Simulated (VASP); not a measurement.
# MgPd (Pm-3m) in VASP: notebook

The runs below take MgPd through single point, relaxation of cell and atoms, with r2SCAN.

Everything below comes from runs of VASP 6.6.1. Logs are shortened: lines on timing, memory, paths and dates and some standing lists are left out, and cuts for length are marked.

## Step 1: The crystal as given

It takes space group Pm-3m (No. 221, cubic). Conventional cell: a = 3.153 Å, b = 3.153 Å, c = 3.153 Å, α = 90.00°, β = 90.00°, γ = 90.00°. Mg (site symmetry m-3m) is surrounded by 8 Pd at 2.73 Å. Around Pd (site symmetry m-3m) lie 8 Mg at 2.73 Å.

## Step 2: Single point, r2SCAN

File POSCAR:

```
MgPd
1.0
    3.1532827479      0.0000000000      0.0000000000
    0.0000000000      3.1532827479      0.0000000000
    0.0000000000      0.0000000000      3.1532827479
Mg Pd
1 1
Direct
    0.0000000000      0.0000000000      0.0000000000
    0.5000000000      0.5000000000      0.5000000000
```

File INCAR.step1:

```
ALGO = Normal
EDIFF = 1E-4
ENCUT = 520
GGA = PE
ISMEAR = 0
LASPH = T
LCHARG = F
LREAL = F
LWAVE = T
NBANDS = 13
NELM = 100
PREC = Accurate
SIGMA = 0.1
```

File INCAR.step2:

```
ALGO = Normal
EDIFF = 1E-6
ENCUT = 520
ISIF = 2
ISMEAR = 0
ISTART = 1
LASPH = T
LCHARG = F
LMIXTAU = T
LREAL = F
LWAVE = F
METAGGA = R2SCAN
NBANDS = 13
NELM = 100
PREC = Accurate
SIGMA = 0.1
```

File KPOINTS:

```
k-points
0
Gamma
  14 14 14
```

Potentials or basis: VASP PAW PBE potentials, release 64 (Mg, Pd).

Launch:

```bash
$ cat potpaw_PBE.64/Mg/POTCAR potpaw_PBE.64/Pd/POTCAR > POTCAR
$ cp INCAR.step1 INCAR
$ mpirun -np 1 vasp_std > vasp.out
$ cp INCAR.step2 INCAR
$ mpirun -np 1 vasp_std > vasp.out
```

OUTCAR:

```text
EDIFF = 1E-6
   ENCUT = 520
   ISIF = 2
   ISMEAR = 0
   ISTART = 1
   LASPH = T
   LREAL = F
   METAGGA = R2SCAN
   NELM = 100
   PREC = Accurate

 ion  position               nearest neighbor table
   1  0.000  0.000  0.000-   2 2.73   2 2.73   2 2.73   2 2.73   2 2.73   2 2.73   2 2.73   2 2.73

   2  0.500  0.500  0.500-   1 2.73   1 2.73   1 2.73   1 2.73   1 2.73   1 2.73   1 2.73   1 2.73

  LATTYP: Found a simple cubic cell.
 ALAT       =     3.1532827479

  Lattice vectors:

 A1 = (   3.1532827479,   0.0000000000,   0.0000000000)
 A2 = (   0.0000000000,   3.1532827479,   0.0000000000)
 A3 = (   0.0000000000,   0.0000000000,   3.1532827479)

Analysis of symmetry for initial positions (statically):
=====================================================================
 Subroutine PRICEL returns:
 Original cell was already a primitive cell.

 Routine SETGRP: Setting up the symmetry group for a
 simple cubic supercell.

 Subroutine GETGRP returns: Found 48 space group operations
 (whereof 48 operations were pure point group operations)
 out of a pool of 48 trial point group operations.

The static configuration has the point symmetry O_h .

Analysis of symmetry for dynamics (positions and initial velocities):
=====================================================================
 Subroutine PRICEL returns:
 Original cell was already a primitive cell.

 Routine SETGRP: Setting up the symmetry group for a
 simple cubic supercell.

 Subroutine GETGRP returns: Found 48 space group operations
 (whereof 48 operations were pure point group operations)
 out of a pool of 48 trial point group operations.

The dynamic configuration has the point symmetry O_h .

 Subroutine INISYM returns: Found 48 space group operations
 (whereof 48 operations are pure point group operations),
 and found     1 'primitive' translations

----------------------------------------------------------------------------------------

                                     Primitive cell

  volume of cell :      31.3537

  direct lattice vectors                    reciprocal lattice vectors
     3.153282748  0.000000000  0.000000000     0.317129823  0.000000000  0.000000000
     0.000000000  3.153282748  0.000000000     0.000000000  0.317129823  0.000000000
     0.000000000  0.000000000  3.153282748     0.000000000  0.000000000  0.317129823

  length of vectors
     3.153282748  3.153282748  3.153282748     0.317129823  0.317129823  0.317129823

  position of ions in fractional coordinates (direct lattice)
     0.000000000  0.000000000  0.000000000
     0.500000000  0.500000000  0.500000000

  ion indices of the primitive-cell ions
   primitive index   ion index
                 1           1
                 2           2

----------------------------------------------------------------------------------------

 KPOINTS: k-points

Automatic generation of k-mesh.
 Grid dimensions read from file:
 generate k-points for:   14   14   14

 Generating k-lattice:

  Cartesian coordinates                     Fractional coordinates (reciprocal lattice)
     0.022652130  0.000000000  0.000000000     0.071428571  0.000000000  0.000000000
     0.000000000  0.022652130  0.000000000     0.000000000  0.071428571  0.000000000
     0.000000000  0.000000000  0.022652130     0.000000000  0.000000000  0.071428571

  Length of vectors
     0.022652130  0.022652130  0.022652130

  Shift w.r.t. Gamma in fractional coordinates (k-lattice)
     0.000000000  0.000000000  0.000000000

 Subroutine IBZKPT returns following result:
 ===========================================

 Found    120 irreducible k-points:

 Following reciprocal coordinates:
            Coordinates               Weight
  0.000000  0.000000  0.000000      1.000000
  0.071429  0.000000  0.000000      6.000000
  0.142857  0.000000  0.000000      6.000000
  0.214286  0.000000  0.000000      6.000000
  0.285714  0.000000  0.000000      6.000000
  0.357143  0.000000  0.000000      6.000000
[... 16 lines left out ...]
  0.285714  0.214286  0.000000     24.000000
  0.357143  0.214286  0.000000     24.000000
 [... further k-points ...]
   k-points           NKPTS =    120   k-points in BZ     NKDIM =    120   number of bands    NBANDS=     13
   number of dos      NEDOS =    301   number of ions     NIONS =      2
   total plane-waves  NPLWV =  13824
   dimension x,y,z NGX =    24 NGY =   24 NGZ =   24
   dimension x,y,z NGXF=    48 NGYF=   48 NGZF=   48
   ions per type =               1   1
   NGX,Y,Z   is equivalent  to a cutoff of  12.65, 12.65, 12.65 a.u.
   NGXF,Y,Z  is equivalent  to a cutoff of  25.31, 25.31, 25.31 a.u.
 SYSTEM =  unknown system
   PREC   = accura    normal or accurate (medium, high low for compatibility)
   ISTART =      1    job   : 0-new  1-cont  2-samecut
   ICHARG =      0    charge: 1-file 2-atom 10-const
   ISPIN  =      1    spin polarized calculation?
   LNONCOLLINEAR =      F non collinear calculations
   LSORBIT =      F    spin-orbit coupling
   LASPH  =      T    aspherical Exc in radial PAW
   ENCUT  =  520.0 eV  38.22 Ry    6.18 a.u.   5.86  5.86  5.86*2*pi/ulx,y,z
   NELM   =    100;   NELMIN=  2; NELMDL=  0     # of ELM steps
   EDIFF  = 0.1E-05   stopping-criterion for ELM
   LREAL  =      F    real-space projection
   EDIFFG = 0.1E-04   stopping-criterion for IOM
   NSW    =      0    number of steps for IOM
   IBRION =     -1    ionic relax: 0-MD 1-quasi-New 2-CG
   NFREE  =      0    steps in history (QN), initial steepest desc. (CG)
   ISIF   =      2    stress and relaxation
   ISYM   =      2    0-nonsym 1-usesym 2-fastsym
   POTIM  = 0.5000    time-step for ionic-motion
   TEBEG  =    0.0;   TEEND  =   0.0 temperature during run
   PSTRESS=    0.0 pullay stress
   NELECT =      12.0000    total number of electrons
   NUPDOWN=      -1.0000    fix difference up-down
   EMIN   =  10.00;   EMAX   =-10.00  energy-range for DOS
   EFERMI =   0.00;   METHOD = LEGACY
   ISMEAR =     0;   SIGMA  =   0.10  broadening in eV -4-tet -1-fermi 0-gaus
   EFERMI_NEDOS =   21; number of points for ismear=-14 and -15
   IALGO  =     38    algorithm
   IMIX   =      4    mixing-type and parameters
     AMIX     =   0.40;   BMIX     =  1.00
     AMIX_MAG =   1.60;   BMIX_MAG =  1.00
  volume/ion in A,a.u.               =      15.68       105.79
  Fermi-wavevector in a.u.,A,eV,Ry     =   1.188609  2.246145 19.222192  1.412791
  Thomas-Fermi vector in A             =   2.324735
   LORBIT       =      0    0 simple, 1 ext, 2 COOP (PROOUT), +10 PAW based schemes
   METAGGA = R2SCAN    functional components
   LHFCALC =     F    Hartree Fock is set to
   AEXX    =    0.0000 exact exchange contribution
   IVDW    =     0    specifies the selected vdW correction
   LEPSILON=     F    determine dielectric tensor
   LRPA    =     F    only Hartree local field effects (RPA)
 non-spin polarized calculation
 Gauss-broadening in eV      SIGMA  =   0.10
  energy-cutoff  :      520.00
  volume of cell :       31.35
 maximum number of plane-waves:       876
 NGX is ok and might be reduce to    24
   NGX = 11   NGY = 11   NGZ = 11

 number of electron      12.0000004 magnetization

 Free energy of the ion-electron system (eV)
  ---------------------------------------------------
  ext. energy  EPLUGINS =         0.00000000
  ---------------------------------------------------
  free energy    TOTEN  =       -28.56723839 eV

  energy without entropy =      -28.56434603  energy(sigma->0) =      -28.56579221

 E-fermi :   6.7899     XC(G=0): -12.1004

 val. band max:        6.7641514245   @ k =   0.4286   0.4286   0.2143
 cond. band min:       6.7967997508   @ k =   0.5000   0.3571   0.1429
 fundamental gap:      0.0326483263
 Fermi energy:         6.7898928020

 k-point     1 :       0.0000    0.0000    0.0000
  band No.  band energies     occupation
      1      -1.2607      2.00000
      2       2.4874      2.00000
      3       2.4874      2.00000
      4       4.5603      2.00000
      5       4.5603      2.00000
      6       4.5603      2.00000
      7      14.3396      0.00000
      8      14.3396      0.00000
      9      14.3396      0.00000
     10      17.0395      0.00000
     11      17.0395      0.00000
     12      22.4828      0.00000
     13      27.2659      0.00000

 k-point     2 :       0.0714    0.0000    0.0000
  band No.  band energies     occupation
      1      -1.1712      2.00000
      2       2.5059      2.00000
      3       2.5250      2.00000
      4       4.5150      2.00000
      5       4.5150      2.00000
      6       4.5652      2.00000
      7      13.5044      0.00000
      8      14.4623      0.00000
      9      14.4623      0.00000
     10      16.9755      0.00000
     11      17.7338      0.00000
     12      22.7887      0.00000
     13      26.8003      0.00000

 k-point     3 :       0.1429    0.0000    0.0000
  band No.  band energies     occupation
      1      -0.9073      2.00000
      2       2.5582      2.00000
      3       2.6317      2.00000
      4       4.3919      2.00000
      5       4.3919      2.00000
      6       4.5792      2.00000
      7      12.0065      0.00000
      8      14.8153      0.00000
      9      14.8153      0.00000
     10      16.7940      0.00000
     11      18.7726      0.00000
     12      23.7398      0.00000
     13      25.7620      0.00000

 k-point     4 :       0.2143    0.0000    0.0000
  band No.  band energies     occupation
      1      -0.4844      2.00000
      2       2.6356      2.00000
      3       2.7886      2.00000
      4       4.2225      2.00000
      5       4.2225      2.00000
      6       4.5995      2.00000
      7      10.4539      0.00000
      8      15.3597      0.00000
      9      15.3597      0.00000
     10      16.5269      0.00000
     11      19.5868      0.00000
     12      24.5483      0.00000
     13      24.5483      0.00000

 k-point     5 :       0.2857    0.0000    0.0000
  band No.  band energies     occupation
      1       0.0663      2.00000
      2       2.7238      2.00000
      3       2.9644      2.00000
      4       4.0450      2.00000
      5       4.0450      2.00000
      6       4.6221      2.00000
      7       8.9993      0.00000
      8      16.0416      0.00000
      9      16.0416      0.00000
     10      16.2250      0.00000
     11      20.2247      0.00000
     12      23.3319      0.00000
     13      23.3319      0.00000
[... 257 lines left out ...]
 k-point    22 :       0.2143    0.2143    0.0000
  band No.  band energies     occupation
      1       0.2489      2.00000
      2       2.7870      2.00000
      3       3.0927      2.00000
      4       3.8844      2.00000
      5       4.2431      2.00000
      6       4.2889      2.00000
      7      10.6141      0.00000
      8      11.9771      0.00000
      9      16.4275      0.00000
     10      17.2311      0.00000
     11      21.3421      0.00000
     12      22.1886      0.00000
     13      24.9098      0.00000

 k-point    23 :       0.2857    0.2143    0.0000
  band No.  band energies     occupation
      1       0.7517      2.00000
      2       2.8035      2.00000
      3       3.2679      2.00000
      4       3.8454      2.00000
      5       4.0875      2.00000
      6       4.2934      2.00000
      7       9.5011      0.00000
      8      12.1698      0.00000
      9      16.7830      0.00000
     10      17.1490      0.00000
     11      20.5729      0.00000
     12      23.0449      0.00000
     13      23.6651      0.00000

 k-point    24 :       0.3571    0.2143    0.0000
  band No.  band energies     occupation
      1       1.2990      2.00000
      2       2.7358      2.00000
      3       3.3014      2.00000
      4       3.9381      2.00000
      5       4.1214      2.00000
      6       4.3145      2.00000
      7       8.2080      0.00000
      8      12.7684      0.00000
      9      16.0833      0.00000
     10      17.9633      0.00000
     11      20.0843      0.00000
     12      22.5021      0.00000
     13      23.2399      0.00000

 [... further k-points ...]
[... 5 lines left out ...]
  --------------------------------------------------------------------------------------
  -------------------------------------------------------------------------------------
  Total       -0.0521643     -0.0521643     -0.0521643     -0.0000000      0.0000000      0.0000000
  in kB       -2.6656000     -2.6656000     -2.6656000     -0.0000000      0.0000000      0.0000000
  external PRESSURE =      -2.6656000 kB  Pullay stress =       0.0000000 kB

 VOLUME and BASIS-vectors are now :
 -----------------------------------------------------------------------------
  energy-cutoff  :      520.00
  volume of cell :       31.35
      direct lattice vectors                 reciprocal lattice vectors
     3.153282748  0.000000000  0.000000000     0.317129823  0.000000000  0.000000000
     0.000000000  3.153282748  0.000000000     0.000000000  0.317129823  0.000000000
     0.000000000  0.000000000  3.153282748     0.000000000  0.000000000  0.317129823

 POSITION                                       TOTAL-FORCE (eV/Angst)
 -----------------------------------------------------------------------------------
      0.00000      0.00000      0.00000         0.000000      0.000000      0.000000
      1.57664      1.57664      1.57664         0.000000      0.000000      0.000000
 -----------------------------------------------------------------------------------
    total drift:                                0.000000     -0.000000     -0.000000

  FREE ENERGIE OF THE ION-ELECTRON SYSTEM (eV)
  ---------------------------------------------------
  free  energy   TOTEN  =       -28.5672383877 eV

  energy  without entropy=      -28.5643460321  energy(sigma->0) =      -28.56579221
```

It took 86 s on 1 thread of AMD EPYC 7R13 (Zen 3), shared host; peak memory 0.15 GiB.

What came out:

```
Free energy            : -28.5672 eV
Pressure               : -0.3 GPa
Band gap on the k mesh : none (metal or under the smearing width)
```

Levels at points of the mesh, in eV from the Fermi level:
```csv
k point,band 4,band 5,band 6,band 7,band 8,band 9
"(0.00, 0.00, 0.00)",-2.23,-2.23,-2.23,7.55,7.55,7.55
"(0.50, 0.00, 0.00)",-3.03,-3.03,-2.13,-0.31,8.90,11.01
"(0.50, 0.50, 0.00)",-2.91,-1.44,-0.33,-0.33,2.83,5.64
"(0.50, 0.50, 0.50)",-1.40,-1.40,3.57,3.57,3.57,7.25
```

Caveat: the PAW data sets were made with another functional, which shifts forces and pressure a little.

## Step 3: Relaxation of cell and atoms, r2SCAN

This run uses another cell than the first one, of 15.78 Å³/atom, 1.006 times its volume.

File POSCAR:

```
MgPd
1.0
    3.1600000000      0.0000000000      0.0000000000
    0.0000000000      3.1600000000      0.0000000000
    0.0000000000      0.0000000000      3.1600000000
Mg Pd
1 1
Direct
    0.0000000000      0.0000000000      0.0000000000
    0.5000000000      0.5000000000      0.5000000000
```

File INCAR.step1:

```
SYSTEM = MgPd
PREC = Accurate
ENCUT = 600
ISMEAR = 0
SIGMA = 0.1
LREAL = .False.
LASPH = .True.
NELM = 100
GGA = PE
ALGO = Normal
EDIFF = 1E-4
LWAVE = .True.
LCHARG = .False.
```

File INCAR.step2:

```
SYSTEM = MgPd
PREC = Accurate
ENCUT = 600
EDIFF = 1E-6
ISMEAR = 0
SIGMA = 0.1
LREAL = .False.
LASPH = .True.
NELM = 100
ALGO = Normal
ISIF = 3
LWAVE = .False.
LCHARG = .False.
METAGGA = R2SCAN
LMIXTAU = .True.
IBRION = 2
NSW = 100
EDIFFG = -0.005
ISTART = 1
```

File KPOINTS:

```
regular mesh
0
Gamma
  14 14 14
  0 0 0
```

Potentials or basis: VASP PAW PBE potentials, release 64 (Mg, Pd).

Launch:

```bash
$ cat potpaw_PBE.64/Mg/POTCAR potpaw_PBE.64/Pd/POTCAR > POTCAR
$ cp INCAR.step1 INCAR
$ mpirun -np 1 vasp_std > vasp.out
$ cp INCAR.step2 INCAR
$ mpirun -np 1 vasp_std > vasp.out
```

Wall time 5.8 min (1 thread of AMD EPYC 7R13 (Zen 3), shared host); peak memory 0.18 GiB.

It converged, with:

```yaml
Free_energy: -28.5675 eV
Relaxed_volume: 15.64 Å³/atom
Relaxed_cell: a = 3.150 Å, b = 3.150 Å, c = 3.150 Å, α = 90.00°, β = 90.00°, γ = 90.00°
Space_group_after_relaxing_to_0.05_Å: Pm-3m (No. 221)
Energy_gained_by_relaxing: 0.4 meV/atom
Ionic_steps: 3
Pressure_after_relaxing: 0.0 GPa
Band_gap_on_the_k_mesh: none (metal or under the smearing width)
```

The path:
```tsv
step	energy change (eV)	largest force (eV/Å)	pressure (GPa)	volume (Å³)
1	0.0000	0.0000	-0.92	31.55
2	-0.0007	0.0000	0.45	31.14
3	-0.0008	0.0000	0.01	31.27
```

Final structure:
```yaml
crystal:
  lattice:
    - [3.15050, 0.00000, 0.00000]
    - [0.00000, 3.15050, 0.00000]
    - [0.00000, 0.00000, 3.15050]
  atoms:
    - { symbol: Mg, position: [0.00000, 0.00000, 0.00000] }
    - { symbol: Pd, position: [0.50000, 0.50000, 0.50000] }
```

Levels at points of the mesh, in eV from the Fermi level:
| k point | band 3 | band 4 | band 5 | band 6 | band 7 | band 8 | band 9 | band 10 |
| --- | --- | --- | --- | --- | --- | --- | --- | --- |
| (0.00, 0.00, 0.00) | -4.32 | -2.24 | -2.24 | -2.24 | 7.56 | 7.56 | 7.56 | 10.26 |
| (0.50, 0.00, 0.00) | -3.57 | -3.04 | -3.04 | -2.13 | -0.31 | 8.90 | 11.02 | 11.02 |
| (0.50, 0.50, 0.00) | -2.92 | -2.92 | -1.45 | -0.33 | -0.33 | 2.84 | 5.66 | 14.37 |
| (0.50, 0.50, 0.50) | -4.54 | -1.40 | -1.40 | 3.57 | 3.57 | 3.57 | 7.27 | 7.50 |

Caveat: the PAW data sets were made with another functional, which shifts forces and pressure a little.

[end of part 1 of 2]
